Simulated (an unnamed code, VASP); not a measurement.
# Si2Ni in two plane-wave programs, part 2 of 2

Wanted: the spread between two codes on one cell, functional and k mesh. The cell is taken from a series of runs on this material, whose earlier steps may have relaxed, scaled, displaced or heated it; both programs get it as it stands.

VASP 6.6.1 and the unnamed code.

So far: Set-up; VASP: zone-centre phonons, PBEsol.

## (3) the unnamed code: zone-centre phonons, PBEsol

Level of this step: the unnamed code beside VASP: Kohn-Sham DFT, plane waves, PBEsol (unnamed code).

The unnamed code runs on its PAW soft_1 files.

The same cell, functional, mesh and smearing now go to the unnamed code, which takes its cutoff from its data sets.

Contents of input.yaml:

```yaml
crystal:
  lattice:
    - [-0.0905416868, 2.6850958218, 2.6850958218]
    - [2.6850958218, -0.0905416868, 2.6850958218]
    - [2.6850958218, 2.6850958218, -0.0905416868]
  atoms:
    - { symbol: Si, position: [0.2538605638, 0.2538605638, 0.2538605638] }
    - { symbol: Si, position: [0.7461394362, 0.7461394362, 0.7461394362] }
    - { symbol: Ni, position: [0.0, 0.0, 0.0] }
kpoints:
  mp_grid: { grid: [16, 16, 16] }
hamiltonian:
  xc: pbesol
  pseudopotentials: { kind: paw, paw: { folder: soft_1 }, xc_functional: pbe }
scf:
  occupations: { method: methfessel_paxton, width: 0.2 }
output:
  eigenvalues: true
phonons:
  method: dfpt
```

On the command line:

```console
$ dft run input.yaml --threads 4 --pin off --max-ram 10240MiB --backend cpu --events-out ev --progress --plain --runs-dir out
```

Numbers of over 12 decimals in the logs are rounded to 6 here.

The log of the run:

```text
Engine: dft, x86_64-unknown-linux-gnu
Pseudopotentials: kind: paw
Pseudopotential: Si, paw, valence charge 4, recommended cutoff 420 eV (normal), soft_1/Si.paw
Pseudopotential: Ni, paw, valence charge 18, recommended cutoff 420 eV (normal), soft_1/Ni.paw
Functional definition: PBEsol
  exchange = pbesol_x
  correlation = pbesol_c
Crystal: 3 atoms, lattice volume = 40.675 Å³
Basis set: ecut = 420 eV, 827 PW (Γ), exchange–correlation on 54×54×54 points (8 copies of the dense FFT grid, shifted against one another)
Bands: 17, of which v1, the nominal top of the filled ones, is band 13 counted from 1 (12 counted from 0)
Symmetry: 12 space group operations
k-points: 1098 of 4096 (irreducible under 2 space group operations, time reversal used)
Non-local potential: Si, projectors of the file, l = 0: 2, l = 1: 2, l = 2: 1
Non-local potential: Ni, projectors of the file, l = 0: 3, l = 1: 2, l = 2: 3, l = 3: 1
PAW form: soft (Blöchl's): semilocal exchange-correlation on the pseudo side does not see the compensation charge
PAW frozen core: Si, regenerated for the run's functional, and the local potential with it (the file was generated under x = pbe(κ = 0.804, μ = 0.219515), c = pbe(β = 0.066725))
PAW frozen core: Ni, regenerated for the run's functional, and the local potential with it (the file was generated under x = pbe(κ = 0.804, μ = 0.219515), c = pbe(β = 0.066725))
PAW one-centre angular grid: Si, 110 points (default); XC on 64 Gauss nodes
PAW one-centre angular grid: Ni, 590 points (default); XC on 64 Gauss nodes
Initial density: superposition of atomic densities (chi_scale 0.1, normalization cell, long waves kept (reshape's long-wave potential 0.00 eV rms))
Initial wavefunctions: pseudopotential atomic-orbital guess
Functional: x = pbesol(κ = 0.804, μ = 0.123457), c = pbesol(β = 0.046)
SCF iter   1: F=—  HF=-7050.164739 eV  |F-HF|=—  |Δ(HF+E_count)|=         —  Δρ=8.96e-2  dr2=4.22e0  ethr=3.10e-3  ⟨swp⟩=5.4  Hψ=94859  notcnv=0
preconditioner: auto → Kerker (q_TF=auto, 2.532 Å⁻¹)  [metal: Δε(μ)=0.005 eV  Ē_g=8.642 eV  σ=0.200 eV  W_gap=0.02  n_scr=14 (ndim 8)  ℏωp=24.7 eV  f_vac=0.000  D(μ)=0.82/eV (n_scr^D=0)]
SCF iter   2: F=—  HF=-7049.616192 eV  |F-HF|=—  |Δ(HF+E_count)|=   5.49e-1  S|Δr|=    0.00e0  Δρ=3.85e-2  dr2=1.11e0  ethr=3.10e-3  ⟨swp⟩=2.9  Hψ=37201  notcnv=0  defer=23
SCF iter   3: F=—  HF=-7049.303685 eV  |F-HF|=—  |Δ(HF+E_count)|=   3.13e-1  S|Δr|=    0.00e0  Δρ=2.35e-2  dr2=2.51e-1  ethr=3.10e-3  ⟨swp⟩=2.9  Hψ=36164  notcnv=0  defer=23
SCF iter   4: F=—  HF=-7049.266278 eV  |F-HF|=—  |Δ(HF+E_count)|=   3.74e-2  S|Δr|=    0.00e0  Δρ=1.04e-2  dr2=3.25e-2  ethr=9.64e-4  ⟨swp⟩=2.0  Hψ=31210  notcnv=0  defer=12
SCF iter   5: F=—  HF=-7049.265730 eV  |F-HF|=—  |Δ(HF+E_count)|=   5.48e-4  S|Δr|=    0.00e0  Δρ=5.49e-3  dr2=1.11e-2  ethr=1.25e-4  ⟨swp⟩=2.3  Hψ=23747  notcnv=0  defer=6
SCF iter   6: F=—  HF=-7049.265023 eV  |F-HF|=—  |Δ(HF+E_count)|=   7.07e-4  S|Δr|=    0.00e0  Δρ=2.66e-3  dr2=2.83e-3  ethr=4.28e-5  ⟨swp⟩=1.0  Hψ=18660  notcnv=0  defer=6
SCF iter   7: F=—  HF=-7049.264719 eV  |F-HF|=—  |Δ(HF+E_count)|=   3.04e-4  S|Δr|=    0.00e0  Δρ=4.95e-4  dr2=1.02e-4  ethr=1.09e-5  ⟨swp⟩=1.0  Hψ=18664  notcnv=0  defer=6
SCF iter   8: F=—  HF=-7049.264718 eV  |F-HF|=—  |Δ(HF+E_count)|=   7.89e-7  S|Δr|=    0.00e0  Δρ=4.42e-5  dr2=8.77e-7  ethr=3.90e-7  ⟨swp⟩=2.1  Hψ=25528  notcnv=0  defer=6
SCF iter   9: F=—  HF=-7049.264729 eV  |F-HF|=—  |Δ(HF+E_count)|=   1.13e-5  S|Δr|=    0.00e0  Δρ=7.26e-6  dr2=1.41e-8  ethr=3.37e-9  ⟨swp⟩=2.2  Hψ=28672  notcnv=0  defer=6
SCF iter  10: F=—  HF=-7049.264729 eV  |F-HF|=—  |Δ(HF+E_count)|=  1.97e-10  S|Δr|=    0.00e0  Δρ=1.03e-6  dr2=2.46e-10  ethr=5.44e-11  ⟨swp⟩=2.3  Hψ=32064  notcnv=0  defer=6
SCF iter  11: F=—  HF=-7049.264729 eV  |F-HF|=—  |Δ(HF+E_count)|=  2.83e-10  S|Δr|=    0.00e0  Δρ=3.71e-7  dr2=4.90e-11  ethr=1.00e-12  ⟨swp⟩=2.0  Hψ=28713  notcnv=0  defer=6
SCF iter  12: F=-7049.264729 eV  HF=-7049.264729 eV  |F-HF|=1.82e-12  |Δ(HF+E_count)|=  1.82e-12  S|Δr|=    0.00e0  Δρ=6.36e-8  dr2=1.15e-12  ethr=1.00e-12  ⟨swp⟩=5.5  Hψ=81896  notcnv=0
SCF 1 converged in 12 iterations: F = -7049.264729 eV  dr2 = 1.15e-12
  greatest PAW one-centre occupation: 1.000 electrons in one spin orbital (limit 2), on the Ni atom at site 2 (counted from 0), in its partial waves of l = 1
DFPT response loops at Γ: preconditioner auto → Kerker (q_TF=auto, 2.532 Å⁻¹) (partly filled bands, converged f_vac=0.000); β = 1.00, the filter's whole step (`scf.mixing.beta` (0.50) is not read by the response loops under this deck's `scf.mixing.preconditioner`; to damp them name `kerker` or `kerker_dos`, under which they read `scf.mixing.beta`, and type it under 1.00, their step now; both keys bind the ground state too); Broyden in place of MSR1
SCF converged after 12 iterations
Stability not checked: this state was not tested for a lower state beside it, because cold or Methfessel-Paxton smearing, or corrected tetrahedra, fill the levels in a way that the test cannot read (fill_not_monotonic; see scf.lower_state_search)
Free energy (F): -7049.264729 eV
Harris-Foulkes:  -7049.264729 eV  (|F-HF|=1.82e-12)
Internal energy: -7049.264951 eV  (E = F + TS)
E sigma→0 (E₀):  -7049.264785 eV
Entropy (-TS):   0.000222 eV (0.074 meV/atom)
Fermi energy:    12.536759 eV
--- Per-component energies (eV) ---
  E_band       = -356.768913
  E_kinetic    = 427.334910
  E_local      = -4245.129645  (includes V_loc(G=0)·N_el)
  E_nonlocal   = -75.361340
  E_hartree    = 2188.429204
  E_xc         = -227.408343
  E_vxc        = -245.596278  (∫ρ·V_xc dr)
  E_paw        = -2614.245894  (= ΣΔE_a)
  E_vpaw       = -594.875981  (= ΣTr[D̂ρ^β])
  E_aug_tail   = 0.000934  (compensation charges beyond the density's cutoff)
  E_ewald      = -2503.145187
  E_core_change = 0.260411  (= ΣΔE_core)
  E_smearing   = 0.000222  (= −TS)
  E_closure    = -0.000000  (closes the sum)
  Σ components = -7049.264729   (vs F -7049.264729, Δ=0.00e0)
--- Band table (eV; the first three rows and the last of 1098) ---
  k-point 0: bands = [... 9 lower, 9.2491, 11.9808, 14.1160, 14.1160, 14.5768, 14.5889, 14.5889, 15.6065]
  k-point 1: bands = [... 9 lower, 9.2400, 11.9353, 13.4051, 13.7594, 14.2698, 14.9703, 15.5601, 15.7453]
  k-point 2: bands = [... 9 lower, 9.2176, 11.5397, 12.9636, 13.2660, 13.9367, 15.4525, 15.7161, 16.5072]
  k-point 1097: bands = [... 9 lower, 9.4563, 9.4563, 11.0175, 11.0175, 13.7181, 14.0757, 14.0757, 14.7624]
--- Phonons (Γ-DFPT): 2 representative perturbations + reference, on 1098 of 4096 k-points (Σ response iterations 6) ---
  k mesh reduced under 2 symmetry operations, with k and −k counted as one. Each operation leaves every solved perturbation unchanged. A smaller set is not used because it would not reduce the number of displacements times k-points to solve
  ASR residual: 2.950e-5 → 0.000e0 eV/Å²; symmetrization residual: 2.012e-6 eV/Å²
  ASR residual per site (eV/Å²): 6.00e-6 6.00e-6 2.95e-5
  Γ frequencies (cm⁻¹): 0.00 0.00 0.00 269.17 269.17 294.95 294.95 318.37 334.89
  non-analytic LO–TO correction: not included (Born effective charges unavailable; polar crystals: no LO–TO splitting at Γ)
```

Run time: 2.3 min. Hardware: 4 threads of Intel Xeon at 2.50GHz (Skylake/Cascade Lake), shared host; peak memory 2.3 GiB.

In the SCF lines HF is the Harris–Foulkes energy and dr2 the Hartree energy of the density residual, in eV; the loop may stop once dr2 is under the threshold and the program's other checks hold. Hψ counts applications of the Hamiltonian.

## (4) Comparison

Known differences besides the potentials themselves: the data sets hold 26 valence electrons in the unnamed code (on its PAW soft_1 files) and 18 in VASP; the cutoff is 420 eV in the unnamed code and 600 eV in VASP; the unnamed code makes its cores anew for this functional, VASP keeps those of its PBE data sets. Total energies have different zeros and are not compared.

The two programs side by side:

```
                  quantity  unnamed  VASP  difference
optical mode 1 to 2 (cm⁻¹)   269.2  270.0     -0.30 %
optical mode 3 to 4 (cm⁻¹)   294.9  294.0     +0.31 %
     optical mode 5 (cm⁻¹)   318.4  319.1     -0.23 %
     optical mode 6 (cm⁻¹)   334.9  333.8     +0.34 %
```

Modes are paired by rising frequency, not by their patterns, so a pair may set unlike modes beside each other; they are those without the splitting of longitudinal modes.

## (5) What came out

```yaml
r_m_s_difference_of_the_optical_zone_centre_modes_each_program_s_sorted_by_frequency_zone_centre_phonons_pbesol: 0.89 cm⁻¹
```

**Reading.** The r.m.s. difference of the optical zone-centre modes, each program's sorted by frequency is 0.89 cm⁻¹ (zone-centre phonons, PBEsol). The data sets hold unlike numbers of valence electrons (26 in the unnamed code and 18 in VASP), so part of the differences may come from the potentials. Such differences can come from data sets, numerical settings and the points named under the comparisons, not from the functional's error against experiment.

[Lines on the potential files, build, host, timing and source positions are cut from VASP's logs without a mark.]

[Logs are printed without paths, hosts, clocks, repeated set-up lines and the standing remarks that a program may print on its own settings, such as how far it seeks lower states.]

[Hosts, paths, dates, database ids (printed as entryN), source tags and the programs' standing remarks are cut or masked in the printed files.]

[VASP runs that did not converge can be left out without a line of their own.]
